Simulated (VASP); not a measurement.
# WS₂, electric field gradients: which settings are enough?

WS₂, P6_3/mmc (no. 194), 6 atoms in the cell. LDA, electric field gradients; PAW potentials W_sv, S (LDA set). VASP 6.6.1.

Wanted: Vzz within 0.2 V/Å²; asymmetry within 0.03.

POSCAR:
```
WS2
1.0
    3.1800000000      0.0000000000      0.0000000000
   -1.5900000000      2.7539607840      0.0000000000
    0.0000000000      0.0000000000     12.5000000000
W S
2 4
Direct
    0.6666666667      0.3333333333      0.7500000000
    0.3333333333      0.6666666667      0.2500000000
    0.6666666667      0.3333333333      0.3750000000
    0.3333333333      0.6666666667      0.8750000000
    0.6666666667      0.3333333333      0.1250000000
    0.3333333333      0.6666666667      0.6250000000
```

The series start from ENCUT (eV): 400; k mesh: 11 × 11 × 3; EDIFF (eV): 1e-7; ALGO: Normal. Each series keeps the choices made before it, and each single choice may use up half of a tolerance.

## ENCUT (eV)

| ENCUT (eV) | Vzz, largest deviation (V/Å²) | Asymmetry, largest deviation | SCF iterations | Time (s) |
|---|---|---|---|---|
| 300 | 0.14 | 0.000 | 15 | 20 |
| 350 | 0.01 | 0.000 | 17 | 26 |
| 400 | 0.02 | 0.000 | 17 | 40 |
| 450 | 0.01 | 0.000 | 15 | 38 |
| 550 | 0.00 | 0.000 | 17 | 46 |
| 650 (reference) | 0.00 | 0.000 | 17 | 74 |

Chosen: 350, the loosest value from which every tighter one stays within half of the tolerance.

## k mesh

| k mesh | Vzz, largest deviation (V/Å²) | Asymmetry, largest deviation | SCF iterations | Time (s) |
|---|---|---|---|---|
| 5 × 5 × 2 | 2.49 | 0.000 | 16 | 14 |
| 6 × 6 × 2 | 1.96 | 0.000 | 15 | 16 |
| 8 × 8 × 2 | 0.05 | 0.000 | 16 | 21 |
| 9 × 9 × 2 | 0.15 | 0.000 | 17 | 22 |
| 11 × 11 × 3 | 0.01 | 0.000 | 17 | 26 |
| 14 × 14 × 3 | 0.00 | 0.000 | 17 | 46 |
| 17 × 17 × 4 (reference) | 0.00 | 0.000 | 17 | 52 |

Chosen: 11 × 11 × 3.

## EDIFF (eV)

| EDIFF (eV) | Vzz, largest deviation (V/Å²) | Asymmetry, largest deviation | SCF iterations | Time (s) |
|---|---|---|---|---|
| 0.0001 | 0.10 | 0.000 | 12 | 15 |
| 1e-5 | 0.02 | 0.000 | 14 | 16 |
| 1e-6 | 0.03 | 0.000 | 14 | 15 |
| 1e-7 | 0.00 | 0.000 | 17 | 26 |
| 1e-8 (reference) | 0.00 | 0.000 | 17 | 18 |

Chosen: 0.0001.

## ALGO

| ALGO | Vzz, largest deviation (V/Å²) | Asymmetry, largest deviation | SCF iterations | Time (s) |
|---|---|---|---|---|
| Normal | 0.00 | 0.000 | 12 | 15 |
| Fast | 0.25 | 0.000 | 13 | 14 |
| All | 0.45 | 0.000 | 20 | 19 |

Chosen: Normal; no other choice that stays within half of the tolerance saves 30 % of the time.

All of these runs have EDIFF = 0.0001, as chosen above.

## All choices together

| Input | Vzz, largest deviation (V/Å²) | Asymmetry, largest deviation | Time (s) |
|---|---|---|---|
| defaults, on a 9 × 9 × 2 mesh (naive) | 0.60 | 0.001 | 8.3 |
| chosen settings | 0.12 | 0.000 | 15 |
| reference settings throughout | 0.00 | 0.000 | 134 |

The tolerance is met.

Values of the reference run: Vzz: -163.3, -163.3, -47.73, -47.73, -47.73, -47.73 V/A^2; Asymmetry: 0, 0, 0, 0, 0, 0.

## The input

INCAR:
```
SYSTEM = WS2
GGA = CA
PREC = Accurate
ENCUT = 350
EDIFF = 1E-4
LREAL = .False.
LASPH = .True.
ALGO = Normal
NELM = 120
LWAVE = .False.
LCHARG = .False.
ISMEAR = 0
SIGMA = 0.02
LEFG = .True.
QUAD_EFG = 0 -67.8
KPAR = 4
```

KPOINTS:
```
Automatic mesh
0
Gamma
  11 11 3
  0 0 0
```

Commands:
```
cat potpaw_LDA.64/W_sv/POTCAR potpaw_LDA.64/S/POTCAR > POTCAR
mpirun -np 4 vasp_std > vasp.out
```

Limits: At EDIFF = 0.0001 other algorithms end up to 2.3 times the tolerance apart, so this threshold passes by luck, and a tighter one is safer.

The chosen input took VASP 6.6.1 15 s on 4 cores (AMD EPYC 7R13 (Zen 3)), a shared host.

## An input that fails: cutoff far too low

It runs to its end, but against the unchanged starting input it is off by 20.93 V/Å² in the Vzz, 0.017 in the asymmetry.

Changes against the starting input:
```
- ENCUT = 400
+ ENCUT = 120
```
